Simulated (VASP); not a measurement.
# LaRu2: the relaxed cell at several levels, part 2 of 3

Aim: relax LaRu2 at several levels and hold each cell against experiment. The start is a cell from a database of measured crystal structures.

VASP 6.6.1, plane waves and PAW; the level of theory is named at each step.

Still holding for the runs below: The k-mesh is coarse for a metal.

So far. Step 2 (Relaxation with PBEsol): It ends with forces that vanish by symmetry and a pressure of 0.01 GPa. The volume lies -4.3 % from that of the database's start, which holds the thermal and zero-point expansion of its experiment. The conventional cell has a = 7.597 Å.

## 3. Relaxation with LDA

This step: LDA; plane waves and PAW (La, Ru_pv) (VASP 6.6.1).

LDA, the lowest rung, knows the local density alone.

INCAR

```
SYSTEM = LaRu2
PREC = Accurate
ENCUT = 520
EDIFF = 1E-06
NELM = 100
ISMEAR = -1
SIGMA = 0.05
LREAL = .FALSE.
ALGO = Normal
GGA = CA
NBANDS = 48
LASPH = .TRUE.
LORBIT = 11
LWAVE = .FALSE.
LCHARG = .FALSE.
KPAR = 2
IBRION = 2
NSW = 60
ISIF = 3
EDIFFG = -0.01
```

POSCAR

```
LaRu2
1.0
    0.0000000000      3.8550000000      3.8550000000
    3.8550000000      0.0000000000      3.8550000000
    3.8550000000      3.8550000000      0.0000000000
La Ru
2 4
Direct
    0.0000000000      0.0000000000      0.0000000000
    0.2500000000      0.2500000000      0.2500000000
    0.6250000000      0.6250000000      0.6250000000
    0.1250000000      0.6250000000      0.6250000000
    0.6250000000      0.6250000000      0.1250000000
    0.6250000000      0.1250000000      0.6250000000
```

KPOINTS

```
Automatic mesh
0
Gamma
5 5 5
0 0 0
```

Potentials, in the order of the species: La and Ru_pv (PBE family, release 64).

Started as:

```sh
mpirun -np 2 vasp_std
```

What it wrote:

```text
[banner, memory and clock lines left out]
running    2 mpi-ranks, on    1 nodes
 distrk:  each k-point on    1 cores,    2 groups
 distr:  one band on    1 cores,    1 groups

 POSCAR found type information on POSCAR LaRu
 POSCAR found :  2 types and       6 ions
 [... a notice as in an earlier step ...]

 LDA part: xc-table for (Slater(with rela. corr.)+CA(PZ))
 , standard interpolation
 POSCAR, INCAR and KPOINTS ok, starting setup
 FFT: planning ... GRIDC
 FFT: planning ... GRID_SOFT
 FFT: planning ... GRID
 WAVECAR not read
 entering main loop
       N       E                     dE             d eps       ncg     rms          rms(c)
DAV:   1     0.981026571174E+03    0.98103E+03   -0.37148E+04  1232   0.258E+03
DAV:   2     0.810003237258E+02   -0.90003E+03   -0.85855E+03  1088   0.537E+02
DAV:   3    -0.394429543280E+02   -0.12044E+03   -0.11400E+03  1408   0.198E+02
DAV:   4    -0.581069733180E+02   -0.18664E+02   -0.17345E+02  1880   0.589E+01
DAV:   5    -0.604337789168E+02   -0.23268E+01   -0.20306E+01  1840   0.175E+01    0.268E+01
DAV:   6    -0.596510477694E+02    0.78273E+00   -0.15785E+02  1528   0.668E+01    0.135E+01
DAV:   7    -0.546983671257E+02    0.49527E+01   -0.28465E+01  1608   0.345E+01    0.499E+00
DAV:   8    -0.544252470961E+02    0.27312E+00   -0.40079E+00  1752   0.977E+00    0.283E+00
DAV:   9    -0.543674271843E+02    0.57820E-01   -0.49761E-01  1704   0.405E+00    0.935E-01
DAV:  10    -0.543564566432E+02    0.10971E-01   -0.45198E-02  1864   0.115E+00    0.453E-01
DAV:  11    -0.543560719326E+02    0.38471E-03   -0.50496E-03  1760   0.365E-01    0.170E-01
DAV:  12    -0.543556110257E+02    0.46091E-03   -0.23433E-03  1760   0.253E-01    0.454E-02
DAV:  13    -0.543556302226E+02   -0.19197E-04   -0.20725E-04  1768   0.589E-02    0.139E-02
DAV:  14    -0.543556295161E+02    0.70648E-06   -0.15498E-05  1576   0.217E-02    0.862E-03
DAV:  15    -0.543556294320E+02    0.84165E-07   -0.85811E-07   776   0.790E-03
   1 F= -.54355629E+02 E0= -.54322137E+02  d E =-.543556E+02
 curvature:   0.00 expect dE= 0.000E+00 dE for cont linesearch  0.000E+00
 trial: gam= 0.00000 g(F)=  0.241E-50 g(S)=  0.113E+01 ort = 0.000E+00 (trialstep = 0.100E+01)
 search vector abs. value=  0.113E+01
 bond charge predicted
       N       E                     dE             d eps       ncg     rms          rms(c)
DAV:   1    -0.897060490096E+02   -0.35350E+02   -0.71496E+02  1040   0.182E+02    0.793E+01
DAV:   2    -0.599982381853E+02    0.29708E+02   -0.20629E+02  1584   0.103E+02    0.222E+01
DAV:   3    -0.546062067789E+02    0.53920E+01   -0.23453E+01  1560   0.361E+01    0.115E+01
DAV:   4    -0.538208458191E+02    0.78536E+00   -0.47661E+00  1664   0.145E+01    0.917E+00
DAV:   5    -0.539039768616E+02   -0.83131E-01   -0.54133E-01  1808   0.455E+00    0.532E+00
DAV:   6    -0.538715702713E+02    0.32407E-01   -0.64817E-01  1664   0.482E+00    0.956E-01
DAV:   7    -0.538782901299E+02   -0.67199E-02   -0.12674E-01  1744   0.249E+00    0.642E-01
DAV:   8    -0.538781924175E+02    0.97712E-04   -0.94857E-03  1712   0.555E-01    0.199E-01
DAV:   9    -0.538780440762E+02    0.14834E-03   -0.45446E-03  1760   0.421E-01    0.920E-02
DAV:  10    -0.538780299497E+02    0.14127E-04   -0.51015E-04  1560   0.141E-01    0.440E-02
DAV:  11    -0.538780316629E+02   -0.17132E-05   -0.22417E-05  1504   0.327E-02    0.245E-02
DAV:  12    -0.538780301538E+02    0.15090E-05   -0.25223E-06  1040   0.176E-02    0.980E-03
DAV:  13    -0.538780289390E+02    0.12149E-05   -0.48346E-06  1016   0.153E-02    0.424E-03
DAV:  14    -0.538780288966E+02    0.42382E-07   -0.16263E-06   792   0.124E-02
   2 F= -.53878029E+02 E0= -.53849191E+02  d E =0.477601E+00
[...]
3 F= -.54580768E+02 E0= -.54549066E+02  d E =-.225138E+00
 curvature:  -0.16 expect dE=-0.232E-03 dE for cont linesearch -0.232E-03
 ZBRENT: interpolating
 opt :   0.3827  next Energy=   -54.580983 (dE=-0.225E+00)
 bond charge predicted
       N       E                     dE             d eps       ncg     rms          rms(c)
DAV:   1    -0.545853969029E+02   -0.46287E-02   -0.85081E-02  1104   0.205E+00    0.545E-01
DAV:   2    -0.545821202839E+02    0.32766E-02   -0.30106E-02  1576   0.114E+00    0.207E-01
DAV:   3    -0.545810346398E+02    0.10856E-02   -0.57388E-03  1544   0.515E-01    0.645E-02
DAV:   4    -0.545809836404E+02    0.50999E-04   -0.77933E-04  1568   0.179E-01    0.377E-02
DAV:   5    -0.545809909162E+02   -0.72759E-05   -0.62820E-05  1568   0.585E-02    0.196E-02
DAV:   6    -0.545809946180E+02   -0.37017E-05   -0.10081E-05  1328   0.166E-02    0.486E-03
DAV:   7    -0.545809949608E+02   -0.34280E-06   -0.34498E-06   960   0.121E-02
   4 F= -.54580995E+02 E0= -.54549342E+02  d E =-.225366E+00
 curvature:  -0.15 expect dE=-0.347E-05 dE for cont linesearch -0.347E-05
 trial: gam=-0.00446 g(F)=  0.133E-51 g(S)=  0.227E-04 ort = 0.507E-02 (trialstep = 0.877E+00)
 search vector abs. value=  0.555E-09
 reached required accuracy - stopping structural energy minimisation
```

Wall time 87 s (2 MPI ranks of Intel Xeon 6975P-C (Granite Rapids), shared host); peak memory 0.48 GiB.

From OUTCAR (step 3):

```text
 Found     10 irreducible k-points:

   NELECT =      78.0000    total number of electrons

 E-fermi :  11.3816

 k-point     1 :       0.0000    0.0000    0.0000
  band No.  band energies     occupation
    ...
     36      11.3810      1.00611
     37      11.3810      1.00611
     38      11.3810      1.00611
     39      11.4241      0.59916
     40      11.4241      0.59916
     41      12.9856      0.00000
     42      12.9856      0.00000
     43      12.9856      0.00000
     44      13.5321      0.00000
     45      13.9700      0.00000
    ...

 k-point     2 :       0.2000    0.0000    0.0000
  band No.  band energies     occupation
    ...
     34      10.9681      1.99949
     35      10.9681      1.99949
     36      11.2837      1.75280
     37      11.3575      1.23670
     38      11.3575      1.23670
     39      11.7944      0.00052
     40      11.7944      0.00052
     41      12.0598      0.00000
     42      12.6327      0.00000
     43      12.6327      0.00000
    ...

  Total       -0.0306762     -0.0306762     -0.0306762      0.0000000      0.0000000      0.0000000
  in kB       -0.4572598     -0.4572598     -0.4572598      0.0000000      0.0000000      0.0000000
  external PRESSURE =      -0.4572598 kB  Pullay stress =       0.0000000 kB

  energy-cutoff  :      520.00
  volume of cell :      107.49
      direct lattice vectors                 reciprocal lattice vectors
     0.000000000  3.773750420  3.773750420    -0.132494189  0.132494189  0.132494189
     3.773750420  0.000000000  3.773750420     0.132494189 -0.132494189  0.132494189
     3.773750420  3.773750420  0.000000000     0.132494189  0.132494189 -0.132494189

 POSITION                                       TOTAL-FORCE (eV/Angst)
 -----------------------------------------------------------------------------------
      7.54750      3.77375      3.77375         0.000000      0.000000      0.000000
      1.88688      1.88688      1.88688        -0.000000     -0.000000     -0.000000
      4.71719      4.71719      4.71719        -0.000000     -0.000000     -0.000000
      4.71719      2.83031      2.83031        -0.000000     -0.000000     -0.000000
      2.83031      2.83031      4.71719        -0.000000     -0.000000     -0.000000
      2.83031      4.71719      2.83031        -0.000000     -0.000000     -0.000000
 -----------------------------------------------------------------------------------
    total drift:                                0.000000      0.000000      0.000000

  FREE ENERGIE OF THE ION-ELECTRON SYSTEM (eV)
  ---------------------------------------------------
  free  energy   TOTEN  =       -54.5809949608 eV

  energy  without entropy=      -54.5176898497  energy(sigma->0) =      -54.54934241

 total charge
# of ion       s       p       d       f       tot
--------------------------------------------------
    1        2.085   5.565   0.960   0.237   8.847
    2        2.085   5.565   0.960   0.237   8.847
    3        0.426   6.204   6.068   0.000  12.698
    4        0.426   6.204   6.068   0.000  12.698
    5        0.426   6.204   6.068   0.000  12.698
    6        0.426   6.204   6.068   0.000  12.698
--------------------------------------------------
tot          5.873  35.945  26.195   0.474  68.488

[... 9 parts as in an earlier step ...]

[... 5 further parts left out ...]
```

CONTCAR:

```
LaRu2
   1.00000000000000
     0.0000000000000000    3.7737504200925311    3.7737504200925311
     3.7737504200925311    0.0000000000000000    3.7737504200925311
     3.7737504200925311    3.7737504200925311    0.0000000000000000
  La              Ru
     2     4
Direct
     0.0000000000000000    1.0000000000000000    1.0000000000000000
     0.2500000000000000    0.2500000000000000    0.2500000000000000
     0.6250000000000000    0.6250000000000000    0.6250000000000000
     0.1250000000000000    0.6250000000000000    0.6250000000000000
     0.6250000000000000    0.6250000000000000    0.1250000000000000
     0.6250000000000000    0.1250000000000000    0.6250000000000000
```

The PAW data sets were made with PBE, though LDA sets exist; this is a small mismatch.

Relaxation path:

```
step  energy less that of the first step (eV)  largest force (eV/Å)  pressure (GPa)  volume (Å³)
   1                                   0.0000                0.0000           -9.58       114.58
   2                                   0.4776                0.0000           22.93        96.67
   3                                  -0.2251                0.0000           -0.36       107.68
   4                                  -0.2254                0.0000           -0.05       107.49
```

| conventional cell, symmetrised | before | after | change |
| --- | --- | --- | --- |
| a (Å) | 7.710 | 7.548 | -2.1 % |
| b (Å) | 7.710 | 7.548 | -2.1 % |
| c (Å) | 7.710 | 7.548 | -2.1 % |
| volume (Å³/atom) | 19.10 | 17.91 | -6.2 % |

Final coordinates:

```cif
data_structure
_symmetry_space_group_name_H-M 'P 1'
_symmetry_Int_Tables_number 1
_cell_length_a 5.3369
_cell_length_b 5.3369
_cell_length_c 5.3369
_cell_angle_alpha 60.000
_cell_angle_beta 60.000
_cell_angle_gamma 60.000
_cell_volume 107.49
loop_
_atom_site_label
_atom_site_type_symbol
_atom_site_fract_x
_atom_site_fract_y
_atom_site_fract_z
_atom_site_occupancy
La1 La 0.00000 0.00000 0.00000 1
La2 La 0.25000 0.25000 0.25000 1
Ru3 Ru 0.62500 0.62500 0.62500 1
Ru4 Ru 0.12500 0.62500 0.62500 1
Ru5 Ru 0.62500 0.62500 0.12500 1
Ru6 Ru 0.62500 0.12500 0.62500 1
```

Numbers from this step:

```
free energy (TOTEN)     : -54.5810 eV
energy at zero smearing : -54.5493 eV
Fermi energy            : 11.38 eV
pressure                : -0.04573 GPa
```

It ends at 17.91 Å³/atom, -6.2 % from the start, with -0.05 GPa left. The conventional cell has a = 7.548 Å.

## 4. Relaxation with PBE

This step: PBE; plane waves and PAW (La, Ru_pv) (VASP 6.6.1).

PBE, the usual starting point, adds the gradient of the density.

INCAR, as its differences from that of step 3:

```diff
@@ -9,3 +9,3 @@
 ALGO = Normal
-GGA = CA
+GGA = PE
 NBANDS = 48
```

POSCAR is that of step 3.

KPOINTS is that of step 3.

Started as:

```sh
mpirun -np 2 vasp_std
```

What it wrote:

```text
[banner, memory and clock lines left out]
running    2 mpi-ranks, on    1 nodes
[...]
LDA part: xc-table for (Slater+PW92), standard interpolation
 POSCAR, INCAR and KPOINTS ok, starting setup
[...]
entering main loop
       N       E                     dE             d eps       ncg     rms          rms(c)
DAV:   1     0.994847866690E+03    0.99485E+03   -0.37264E+04  1232   0.258E+03
DAV:   2     0.901809041219E+02   -0.90467E+03   -0.86261E+03  1088   0.539E+02
DAV:   3    -0.311790685391E+02   -0.12136E+03   -0.11504E+03  1416   0.199E+02
DAV:   4    -0.498237191644E+02   -0.18645E+02   -0.17330E+02  1864   0.580E+01
[...]
DAV:  13    -0.473378919801E+02    0.10150E-04   -0.10692E-04  1584   0.787E-02    0.705E-03
DAV:  14    -0.473378928709E+02   -0.89082E-06   -0.15232E-05  1512   0.245E-02    0.659E-03
DAV:  15    -0.473378918887E+02    0.98217E-06   -0.14447E-06   768   0.151E-02
   1 F= -.47337892E+02 E0= -.47305710E+02  d E =-.473379E+02
[...]
DAV:   6    -0.473378318943E+02   -0.10550E-04   -0.85044E-06  1240   0.169E-02    0.494E-03
DAV:   7    -0.473378324337E+02   -0.53936E-06   -0.34133E-06  1000   0.148E-02
   2 F= -.47337832E+02 E0= -.47305701E+02  d E =0.594551E-04
 trial-energy change:    0.000059  1 .order    0.000033   -0.000111    0.000177
 step:   0.2751(harm=  0.3847)  dis= 0.00000  next Energy=   -47.337907 (dE=-0.147E-04)
[...]
N       E                     dE             d eps       ncg     rms          rms(c)
DAV:   1    -0.473398500131E+02   -0.20181E-02   -0.36597E-02  1088   0.133E+00    0.333E-01
DAV:   2    -0.473384990011E+02    0.13510E-02   -0.14087E-02  1600   0.771E-01    0.148E-01
DAV:   3    -0.473379311222E+02    0.56788E-03   -0.29461E-03  1536   0.342E-01    0.436E-02
DAV:   4    -0.473379075645E+02    0.23558E-04   -0.39149E-04  1640   0.121E-01    0.203E-02
DAV:   5    -0.473379061630E+02    0.14015E-05   -0.23522E-05  1504   0.373E-02    0.113E-02
DAV:   6    -0.473379036052E+02    0.25578E-05   -0.40829E-06  1096   0.121E-02    0.351E-03
DAV:   7    -0.473379030178E+02    0.58733E-06   -0.11243E-06   760   0.105E-02
   3 F= -.47337903E+02 E0= -.47305736E+02  d E =-.111291E-04
[...]
reached required accuracy - stopping structural energy minimisation
```

Run time: 60 s. Hardware: 2 MPI ranks; peak memory 0.57 GiB.

OUTCAR, selected parts (step 4):

```text
  Total        0.0020371      0.0020371      0.0020371      0.0000000      0.0000000     -0.0000000
  in kB        0.0284980      0.0284980      0.0284980      0.0000000      0.0000000     -0.0000000
  external PRESSURE =       0.0284980 kB  Pullay stress =       0.0000000 kB

 POSITION                                       TOTAL-FORCE (eV/Angst)
 -----------------------------------------------------------------------------------
      0.00000      0.00000      0.00000        -0.000000     -0.000000     -0.000000
      1.92721      1.92721      1.92721         0.000000      0.000000      0.000000
      4.81803      4.81803      4.81803         0.000000     -0.000000      0.000000
      4.81803      2.89082      2.89082         0.000000     -0.000000     -0.000000
      2.89082      2.89082      4.81803         0.000000     -0.000000      0.000000
      2.89082      4.81803      2.89082         0.000000     -0.000000      0.000000
 -----------------------------------------------------------------------------------
    total drift:                                0.000000      0.000000      0.000000

  FREE ENERGIE OF THE ION-ELECTRON SYSTEM (eV)
  ---------------------------------------------------
  free  energy   TOTEN  =       -47.3379030178 eV

  energy  without entropy=      -47.2735689878  energy(sigma->0) =      -47.30573600

[... 2 parts as in an earlier step ...]

[... 2 further parts left out ...]
[key lines of the parts left out:]
E-fermi :  10.7551
```

Little changed from the start: no atom moved by 0.005 Å and no cell edge by 0.1 %.

It ends at 19.09 Å³/atom, under 0.05 % from the start, with 0.00 GPa left. The conventional cell has a = 7.709 Å.

## 5. Relaxation with r2SCAN

This step: r2SCAN; plane waves and PAW (La, Ru_pv) (VASP 6.6.1).

r2SCAN adds the kinetic-energy density, costs more than a GGA and is run with LASPH.

INCAR, as its differences from that of step 4:

```diff
@@ -9,5 +9,5 @@
 ALGO = Normal
-GGA = PE
+METAGGA = R2SCAN
+LASPH = .TRUE.
 NBANDS = 48
-LASPH = .TRUE.
 LORBIT = 11
```

POSCAR is that of step 4.

KPOINTS is that of step 4.

Started as:

```sh
mpirun -np 2 vasp_std
```

What it wrote:

```text
[banner, memory and clock lines left out]
running    2 mpi-ranks, on    1 nodes
[...]
[... a notice as in an earlier step ...]

 LDA part: xc-table for (None), standard interpolation
 POSCAR, INCAR and KPOINTS ok, starting setup
[...]
entering main loop
       N       E                     dE             d eps       ncg     rms          rms(c)
DAV:   1     0.902890192878E+03    0.90289E+03   -0.38178E+04  1232   0.263E+03
DAV:   2    -0.369115986581E+02   -0.93980E+03   -0.89320E+03  1088   0.554E+02
DAV:   3    -0.170330575623E+03   -0.13342E+03   -0.12739E+03  1448   0.207E+02
DAV:   4    -0.189972639809E+03   -0.19642E+02   -0.18505E+02  1888   0.675E+01
[...]
DAV:  13    -0.161954701356E+03    0.68766E-04   -0.41034E-04  1672   0.157E-01    0.242E-02
DAV:  14    -0.161954703206E+03   -0.18495E-05   -0.32581E-05  1632   0.330E-02    0.585E-03
DAV:  15    -0.161954702680E+03    0.52598E-06   -0.73008E-06  1224   0.190E-02
   1 F= -.16195470E+03 E0= -.16192741E+03  d E =-.161955E+03
[...]
DAV:  11    -0.161941320348E+03   -0.14142E-05   -0.55673E-07   728   0.832E-03    0.229E-03
DAV:  12    -0.161941320893E+03   -0.54536E-06   -0.19519E-07   696   0.750E-03
   2 F= -.16194132E+03 E0= -.16191496E+03  d E =0.133818E-01
 trial-energy change:    0.013382  1 .order    0.014273   -0.045407    0.073953
 step:   0.3911(harm=  0.3804)  dis= 0.00000  next Energy=  -161.963635 (dE=-0.893E-02)
[...]
N       E                     dE             d eps       ncg     rms          rms(c)
DAV:   1    -0.162507249995E+03   -0.56593E+00   -0.10721E+01   992   0.233E+01    0.540E+00
DAV:   2    -0.162085292438E+03    0.42196E+00   -0.38879E+00  1592   0.128E+01    0.224E+00
DAV:   3    -0.161961543243E+03    0.12375E+00   -0.72748E-01  1592   0.599E+00    0.748E-01
DAV:   4    -0.161962081006E+03   -0.53776E-03   -0.85802E-02  1600   0.174E+00    0.278E-01
[...]
DAV:   9    -0.161963797454E+03   -0.49970E-06   -0.11813E-05  1600   0.199E-02    0.909E-03
DAV:  10    -0.161963795440E+03    0.20143E-05   -0.13675E-05  1512   0.220E-02    0.520E-03
DAV:  11    -0.161963794745E+03    0.69492E-06   -0.57186E-07   720   0.105E-02
   3 F= -.16196379E+03 E0= -.16193687E+03  d E =-.909207E-02
[...]
reached required accuracy - stopping structural energy minimisation
```

Wall time 3.9 min (2 MPI ranks); peak memory 0.6 GiB.

From OUTCAR (step 5):

```text
  Total       -0.0161209     -0.0161209     -0.0161209     -0.0000000     -0.0000000      0.0000000
  in kB       -0.2283648     -0.2283648     -0.2283648     -0.0000000     -0.0000000      0.0000000
  external PRESSURE =      -0.2283648 kB  Pullay stress =       0.0000000 kB

 POSITION                                       TOTAL-FORCE (eV/Angst)
 -----------------------------------------------------------------------------------
      0.00000      0.00000      0.00000         0.000000      0.000000      0.000000
      1.91918      1.91918      1.91918        -0.000000     -0.000000     -0.000000
      4.79796      4.79796      4.79796        -0.000000      0.000000      0.000000
      4.79796      2.87878      2.87878        -0.000000      0.000000      0.000000
      2.87878      2.87878      4.79796        -0.000000      0.000000      0.000000
      2.87878      4.79796      2.87878        -0.000000      0.000000      0.000000
 -----------------------------------------------------------------------------------
    total drift:                                0.000000      0.000000      0.000000

  FREE ENERGIE OF THE ION-ELECTRON SYSTEM (eV)
  ---------------------------------------------------
  free  energy   TOTEN  =      -161.9637947453 eV

  energy  without entropy=     -161.9099494811  energy(sigma->0) =     -161.93687211

[... 2 parts as in an earlier step ...]

[... 2 further parts left out ...]
[key lines of the parts left out:]
E-fermi :  10.9312
```

[end of part 2 of 3]

[Lines on the potential files, build, host, timing and source positions are cut from VASP's logs without a mark.]

[Logs are printed without paths, hosts, clocks, repeated set-up lines and the standing remarks that a program may print on its own settings, such as how far it seeks lower states.]

[Hosts, paths, dates, database ids (printed as entryN), source tags and the programs' standing remarks are cut or masked in the printed files.]

[A measured line is paired with the nearest computed mode of its activity, which favours agreement.]

[In band tables of VASP the shares of atoms and orbitals are scaled to a sum of 1 inside the atoms' spheres.]
